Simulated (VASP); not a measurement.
# KSr3 (Fm-3m) in VASP: notebook

Runs on KSr3. Level: r2SCAN. Tasks: single point.

Everything below comes from runs of VASP 6.6.1. Logs are shortened: lines on timing, memory, paths and dates and some standing lists are left out, and cuts for length are marked.

## Step 1: The cell of the first run

It takes space group Fm-3m (No. 225, cubic). Conventional cell: a = 9.522 Å, b = 9.522 Å, c = 9.522 Å, α = 90.00°, β = 90.00°, γ = 90.00°. Within 5.4 Å of K (site symmetry m-3m) lie 14 Sr at 4.12 to 4.76 Å. Within 5.4 Å of Sr (site symmetry -43m) lie 4 K at 4.12 Å and 10 Sr at 4.12 to 4.76 Å. Sr (site symmetry m-3m) has 8 Sr at 4.12 Å and 6 K at 4.76 Å within 5.4 Å.

## Step 2: Single point, r2SCAN

File POSCAR:

```
KSr3
1.0
    0.0000000000      4.7611442312      4.7611442312
    4.7611442312      0.0000000000      4.7611442312
    4.7611442312      4.7611442312      0.0000000000
K Sr
1 3
Direct
    0.0000000000      0.0000000000      0.0000000000
    0.2500000000      0.2500000000      0.2500000000
    0.7500000000      0.7500000000      0.7500000000
    0.5000000000      0.5000000000      0.5000000000
```

File INCAR.step1:

```
  PREC = Accurate
  ENCUT = 520
  ISMEAR = -1
  SIGMA = 0.1
  LREAL = False
  LASPH = True
  NELM = 100
  NBANDS = 28
  GGA = PE
  ALGO = Normal
  EDIFF = 1E-4
  LWAVE = True
  LCHARG = False
```

File INCAR.step2:

```
  PREC = Accurate
  ENCUT = 520
  EDIFF = 1E-6
  ISMEAR = -1
  SIGMA = 0.1
  LREAL = False
  LASPH = True
  NELM = 100
  ALGO = Normal
  ISIF = 2
  LWAVE = False
  LCHARG = False
  METAGGA = R2SCAN
  LMIXTAU = True
  NBANDS = 28
  ISTART = 1
```

File KPOINTS:

```
Automatic mesh
0
Gamma
  4 4 4
```

Potentials or basis: VASP PAW PBE potentials, release 64 (K_sv, Sr_sv).

Started as:

```console
> cat potpaw_PBE.64/K_sv/POTCAR potpaw_PBE.64/Sr_sv/POTCAR > POTCAR
> cp INCAR.step1 INCAR
> mpirun -np 1 vasp_std > vasp.out
> cp INCAR.step2 INCAR
> mpirun -np 1 vasp_std > vasp.out
```

OUTCAR:

```text
PREC = Accurate
   ENCUT = 520
   EDIFF = 1E-6
   ISMEAR = -1
   LREAL = False
   LASPH = True
   NELM = 100
   ISIF = 2
   METAGGA = R2SCAN
   ISTART = 1

 ion  position               nearest neighbor table
   1  0.000  0.000  0.000-   3 4.12   3 4.12   3 4.12   2 4.12   3 4.12   2 4.12   2 4.12   2 4.12

   2  0.250  0.250  0.250-   1 4.12   1 4.12   1 4.12   1 4.12   4 4.12   4 4.12   4 4.12   4 4.12
                             3 4.76   3 4.76   3 4.76   3 4.76   3 4.76   3 4.76
   3  0.750  0.750  0.750-   4 4.12   4 4.12   4 4.12   1 4.12   4 4.12   1 4.12   1 4.12   1 4.12
                             2 4.76   2 4.76   2 4.76   2 4.76   2 4.76   2 4.76
   4  0.500  0.500  0.500-   2 4.12   2 4.12   2 4.12   2 4.12   3 4.12   3 4.12   3 4.12   3 4.12

  LATTYP: Found a face centered cubic cell.
 ALAT       =     9.5222884624

  Lattice vectors:

 A1 = (   0.0000000000,   4.7611442312,   4.7611442312)
 A2 = (   4.7611442312,   0.0000000000,   4.7611442312)
 A3 = (   4.7611442312,   4.7611442312,   0.0000000000)

Analysis of symmetry for initial positions (statically):
=====================================================================
 Subroutine PRICEL returns:
 Original cell was already a primitive cell.

 Routine SETGRP: Setting up the symmetry group for a
 face centered cubic supercell.

 Subroutine GETGRP returns: Found 48 space group operations
 (whereof 48 operations were pure point group operations)
 out of a pool of 48 trial point group operations.

The static configuration has the point symmetry O_h .

Analysis of symmetry for dynamics (positions and initial velocities):
=====================================================================
 Subroutine PRICEL returns:
 Original cell was already a primitive cell.

 Routine SETGRP: Setting up the symmetry group for a
 face centered cubic supercell.

 Subroutine GETGRP returns: Found 48 space group operations
 (whereof 48 operations were pure point group operations)
 out of a pool of 48 trial point group operations.

The dynamic configuration has the point symmetry O_h .

 Subroutine INISYM returns: Found 48 space group operations
 (whereof 48 operations are pure point group operations),
 and found     1 'primitive' translations

----------------------------------------------------------------------------------------

                                     Primitive cell

  volume of cell :     215.8559

  direct lattice vectors                    reciprocal lattice vectors
     0.000000000  4.761144231  4.761144231    -0.105016772  0.105016772  0.105016772
     4.761144231  0.000000000  4.761144231     0.105016772 -0.105016772  0.105016772
     4.761144231  4.761144231  0.000000000     0.105016772  0.105016772 -0.105016772

  length of vectors
     6.733274744  6.733274744  6.733274744     0.181894385  0.181894385  0.181894385

  position of ions in fractional coordinates (direct lattice)
     0.000000000  0.000000000  0.000000000
     0.250000000  0.250000000  0.250000000
     0.750000000  0.750000000  0.750000000
     0.500000000  0.500000000  0.500000000

  ion indices of the primitive-cell ions
   primitive index   ion index
                 1           1
                 2           2
                 3           3
                 4           4

----------------------------------------------------------------------------------------

 KPOINTS: Automatic mesh

Automatic generation of k-mesh.
 Grid dimensions read from file:
 generate k-points for:    4    4    4

 Generating k-lattice:

  Cartesian coordinates                     Fractional coordinates (reciprocal lattice)
    -0.026254193  0.026254193  0.026254193     0.250000000  0.000000000  0.000000000
     0.026254193 -0.026254193  0.026254193     0.000000000  0.250000000  0.000000000
     0.026254193  0.026254193 -0.026254193     0.000000000  0.000000000  0.250000000

  Length of vectors
     0.045473596  0.045473596  0.045473596

  Shift w.r.t. Gamma in fractional coordinates (k-lattice)
     0.000000000  0.000000000  0.000000000

 Subroutine IBZKPT returns following result:
 ===========================================

 Found      8 irreducible k-points:

 Following reciprocal coordinates:
            Coordinates               Weight
  0.000000  0.000000  0.000000      1.000000
  0.250000  0.000000  0.000000      8.000000
  0.500000  0.000000  0.000000      4.000000
  0.250000  0.250000  0.000000      6.000000
  0.500000  0.250000  0.000000     24.000000
 -0.250000  0.250000  0.000000     12.000000
  0.500000  0.500000  0.000000      3.000000
 -0.250000  0.500000  0.250000      6.000000
   k-points           NKPTS =      8   k-points in BZ     NKDIM =      8   number of bands    NBANDS=     28
   number of dos      NEDOS =    301   number of ions     NIONS =      4
   total plane-waves  NPLWV = 125000
   dimension x,y,z NGX =    50 NGY =   50 NGZ =   50
   dimension x,y,z NGXF=   100 NGYF=  100 NGZF=  100
   ions per type =               1   3
   NGX,Y,Z   is equivalent  to a cutoff of  12.35, 12.35, 12.35 a.u.
   NGXF,Y,Z  is equivalent  to a cutoff of  24.69, 24.69, 24.69 a.u.
 SYSTEM =  unknown system
   PREC   = accura    normal or accurate (medium, high low for compatibility)
   ISTART =      1    job   : 0-new  1-cont  2-samecut
   ICHARG =      0    charge: 1-file 2-atom 10-const
   ISPIN  =      1    spin polarized calculation?
   LNONCOLLINEAR =      F non collinear calculations
   LSORBIT =      F    spin-orbit coupling
   LASPH  =      T    aspherical Exc in radial PAW
   ENCUT  =  520.0 eV  38.22 Ry    6.18 a.u.  12.52 12.52 12.52*2*pi/ulx,y,z
   NELM   =    100;   NELMIN=  2; NELMDL=  0     # of ELM steps
   EDIFF  = 0.1E-05   stopping-criterion for ELM
   LREAL  =      F    real-space projection
   EDIFFG = 0.1E-04   stopping-criterion for IOM
   NSW    =      0    number of steps for IOM
   IBRION =     -1    ionic relax: 0-MD 1-quasi-New 2-CG
   NFREE  =      0    steps in history (QN), initial steepest desc. (CG)
   ISIF   =      2    stress and relaxation
   ISYM   =      2    0-nonsym 1-usesym 2-fastsym
   POTIM  = 0.5000    time-step for ionic-motion
   TEBEG  =    0.0;   TEEND  =   0.0 temperature during run
   PSTRESS=    0.0 pullay stress
   NELECT =      39.0000    total number of electrons
   NUPDOWN=      -1.0000    fix difference up-down
   EMIN   =  10.00;   EMAX   =-10.00  energy-range for DOS
   EFERMI =   0.00;   METHOD = LEGACY
   ISMEAR =    -1;   SIGMA  =   0.10  broadening in eV -4-tet -1-fermi 0-gaus
   EFERMI_NEDOS =   21; number of points for ismear=-14 and -15
   IALGO  =     38    algorithm
   IMIX   =      4    mixing-type and parameters
     AMIX     =   0.40;   BMIX     =  1.00
     AMIX_MAG =   1.60;   BMIX_MAG =  1.00
  volume/ion in A,a.u.               =      53.96       364.17
  Fermi-wavevector in a.u.,A,eV,Ry     =   0.925497  1.748936 11.653999  0.856545
  Thomas-Fermi vector in A             =   2.051358
   LORBIT       =      0    0 simple, 1 ext, 2 COOP (PROOUT), +10 PAW based schemes
   METAGGA = R2SCAN    functional components
   LHFCALC =     F    Hartree Fock is set to
   AEXX    =    0.0000 exact exchange contribution
   IVDW    =     0    specifies the selected vdW correction
   LEPSILON=     F    determine dielectric tensor
   LRPA    =     F    only Hartree local field effects (RPA)
 non-spin polarized calculation
  energy-cutoff  :      520.00
  volume of cell :      215.86
 maximum number of plane-waves:      5836
   NGX = 25   NGY = 25   NGZ = 25

 number of electron      39.0000001 magnetization

 Free energy of the ion-electron system (eV)
  ---------------------------------------------------
  ext. energy  EPLUGINS =         0.00000000
  ---------------------------------------------------
  free energy    TOTEN  =       -50.83562155 eV

  energy without entropy =      -50.69297620  energy(sigma->0) =      -50.76429887

 E-fermi :   1.4330     XC(G=0):  -7.6032

 val. band max:        1.3094456446   @ k =   0.2500   0.2500   0.0000
 cond. band min:       1.5251509744   @ k =  -0.2500   0.2500   0.0000
 fundamental gap:      0.2157053297
 Fermi energy:         1.4330350445

 k-point     1 :       0.0000    0.0000    0.0000
  band No.  band energies     occupation
      1     -36.8184      2.00000
      2     -36.8142      2.00000
      3     -36.6736      2.00000
      4     -31.2797      2.00000
      5     -18.1859      2.00000
      6     -18.1859      2.00000
[... 20 lines left out ...]
     27       4.6154      0.00000
     28       4.6154      0.00000

 k-point     2 :       0.2500    0.0000    0.0000
  band No.  band energies     occupation
      1     -36.8176      2.00000
      2     -36.8147      2.00000
      3     -36.6739      2.00000
      4     -31.2797      2.00000
      5     -18.1982      2.00000
      6     -18.1942      2.00000
[... 20 lines left out ...]
     27       4.1509      0.00000
     28       4.1509      0.00000

 k-point     3 :       0.5000    0.0000    0.0000
  band No.  band energies     occupation
      1     -36.8161      2.00000
      2     -36.8159      2.00000
      3     -36.6743      2.00000
      4     -31.2797      2.00000
      5     -18.1994      2.00000
      6     -18.1994      2.00000
[... 20 lines left out ...]
     27       3.4415      0.00000
     28       3.4415      0.00000

 k-point     4 :       0.2500    0.2500    0.0000
  band No.  band energies     occupation
      1     -36.8174      2.00000
      2     -36.8148      2.00000
      3     -36.6741      2.00000
      4     -31.2797      2.00000
      5     -18.2095      2.00000
      6     -18.2095      2.00000
[... 20 lines left out ...]
     27       4.2040      0.00000
     28       4.6664      0.00000

 k-point     5 :       0.5000    0.2500    0.0000
  band No.  band energies     occupation
      1     -36.8163      2.00000
      2     -36.8155      2.00000
      3     -36.6744      2.00000
      4     -31.2797      2.00000
      5     -18.2137      2.00000
      6     -18.2112      2.00000
[... 20 lines left out ...]
     27       3.5563      0.00000
     28       3.9446      0.00000

 k-point     6 :      -0.2500    0.2500    0.0000
  band No.  band energies     occupation
      1     -36.8166      2.00000
      2     -36.8153      2.00000
      3     -36.6743      2.00000
      4     -31.2797      2.00000
      5     -18.2084      2.00000
      6     -18.2012      2.00000
[... 20 lines left out ...]
     27       3.7978      0.00000
     28       4.1161      0.00000

 k-point     7 :       0.5000    0.5000    0.0000
  band No.  band energies     occupation
      1     -36.8164      2.00000
      2     -36.8153      2.00000
      3     -36.6745      2.00000
      4     -31.2797      2.00000
      5     -18.2234      2.00000
      6     -18.2234      2.00000
[... 20 lines left out ...]
     27       3.8737      0.00000
     28       3.8738      0.00000

 k-point     8 :      -0.2500    0.5000    0.2500
  band No.  band energies     occupation
      1     -36.8159      2.00000
      2     -36.8159      2.00000
      3     -36.6745      2.00000
      4     -31.2797      2.00000
      5     -18.2241      2.00000
      6     -18.1924      2.00000
[... 20 lines left out ...]
     27       3.4814      0.00000
     28       4.1696      0.00000

------------------------ aborting loop because EDIFF is reached ----------------------------------------

  FORCE on cell =-STRESS in cart. coord.  units (eV):
  Direction    XX          YY          ZZ          XY          YZ          ZX
  --------------------------------------------------------------------------------------
  -------------------------------------------------------------------------------------
  Total        1.4904488      1.4904488      1.4904488     -0.0000000     -0.0000000      0.0000000
  in kB       11.0627633     11.0627633     11.0627633     -0.0000000     -0.0000000      0.0000000
  external PRESSURE =      11.0627633 kB  Pullay stress =       0.0000000 kB

 VOLUME and BASIS-vectors are now :
 -----------------------------------------------------------------------------
  energy-cutoff  :      520.00
  volume of cell :      215.86
      direct lattice vectors                 reciprocal lattice vectors
     0.000000000  4.761144231  4.761144231    -0.105016772  0.105016772  0.105016772
     4.761144231  0.000000000  4.761144231     0.105016772 -0.105016772  0.105016772
     4.761144231  4.761144231  0.000000000     0.105016772  0.105016772 -0.105016772

 POSITION                                       TOTAL-FORCE (eV/Angst)
 -----------------------------------------------------------------------------------
      0.00000      0.00000      0.00000        -0.000000     -0.000000     -0.000000
      2.38057      2.38057      2.38057         0.000000      0.000000      0.000000
      7.14172      7.14172      7.14172        -0.000000     -0.000000     -0.000000
      4.76114      4.76114      4.76114        -0.000000     -0.000000     -0.000000
 -----------------------------------------------------------------------------------
    total drift:                               -0.000000     -0.000000     -0.000000

  FREE ENERGIE OF THE ION-ELECTRON SYSTEM (eV)
  ---------------------------------------------------
  free  energy   TOTEN  =       -50.8356215512 eV

  energy  without entropy=      -50.6929761952  energy(sigma->0) =      -50.76429887
```

Run time: 7.8 min. Hardware: 1 thread of Intel Xeon 8259CL, shared host; peak memory 0.41 GiB.

Results:

```
Free energy            : -50.8356 eV
Pressure               : 1.1 GPa
Band gap on the k mesh : zero (an odd number of electrons rules out a gap without spin polarisation)
```

Levels at points of the mesh, in eV from the Fermi level:
```
           k point  band 17  band 18  band 19  band 20  band 21  band 22
(0.00, 0.00, 0.00)    -3.66     0.11     0.11     0.49     0.49     0.49
(0.50, 0.00, 0.00)    -2.28    -1.92     0.27     0.27     0.43     0.43
(0.50, 0.50, 0.00)    -1.78    -1.61    -0.79    -0.57     0.30     0.30
```

Caveat: the PAW data sets were made with another functional, which shifts forces and pressure a little.

## Step 3: Single point, r2SCAN

This run uses another cell than the first one, of 55.53 Å³/atom.

File POSCAR:

```
KSr3
1.0
    0.0000000000      4.8067081886      4.8067081886
    4.8067081886      0.0000000000      4.8067081886
    4.8067081886      4.8067081886      0.0000000000
K Sr
1 3
Direct
    0.0000000000      0.0000000000      0.0000000000
    0.2500000000      0.2500000000      0.2500000000
    0.7500000000      0.7500000000      0.7500000000
    0.5000000000      0.5000000000      0.5000000000
```

File INCAR.step1:

```
ALGO = Normal
EDIFF = 1E-4
ENCUT = 520
GGA = PE
ISMEAR = -1
LASPH = True
LCHARG = False
LREAL = False
LWAVE = True
NBANDS = 28
NELM = 100
PREC = Accurate
SIGMA = 0.1
```

File INCAR.step2:

```
ALGO = Normal
EDIFF = 1E-7
ENCUT = 520
ISIF = 2
ISMEAR = -1
ISTART = 1
LASPH = True
LCHARG = False
LMIXTAU = True
LREAL = False
LWAVE = False
METAGGA = R2SCAN
NBANDS = 28
NELM = 100
PREC = Accurate
SIGMA = 0.1
```

File KPOINTS:

```
k-points
0
Gamma
  4 4 4
```

Potentials or basis: VASP PAW PBE potentials, release 64 (K_sv, Sr_sv).

Started as:

```console
> cat potpaw_PBE.64/K_sv/POTCAR potpaw_PBE.64/Sr_sv/POTCAR > POTCAR
> cp INCAR.step1 INCAR
> mpirun -np 1 vasp_std > vasp.out
> cp INCAR.step2 INCAR
> mpirun -np 1 vasp_std > vasp.out
```

It took 14 min on 1 thread of Intel Xeon 8259CL, shared host; peak memory 0.45 GiB.

It converged, with:

```
Free energy            : -50.8725 eV
Pressure               : 0.8 GPa
Band gap on the k mesh : zero (an odd number of electrons rules out a gap without spin polarisation)
```

Levels at points of the mesh, in eV from the Fermi level:
| k point | band 15 | band 16 | band 17 | band 18 | band 19 | band 20 | band 21 | band 22 | band 23 | band 24 |
| --- | --- | --- | --- | --- | --- | --- | --- | --- | --- | --- |
| (0.00, 0.00, 0.00) | -15.48 | -15.48 | -3.62 | 0.15 | 0.15 | 0.48 | 0.48 | 0.48 | 0.65 | 0.65 |
| (0.50, 0.00, 0.00) | -15.48 | -15.48 | -2.28 | -1.92 | 0.27 | 0.27 | 0.41 | 0.41 | 0.68 | 1.34 |
| (0.50, 0.50, 0.00) | -15.48 | -15.48 | -1.79 | -1.61 | -0.78 | -0.55 | 0.25 | 0.25 | 1.30 | 1.53 |

Caveat: the PAW data sets were made with another functional, which shifts forces and pressure a little.
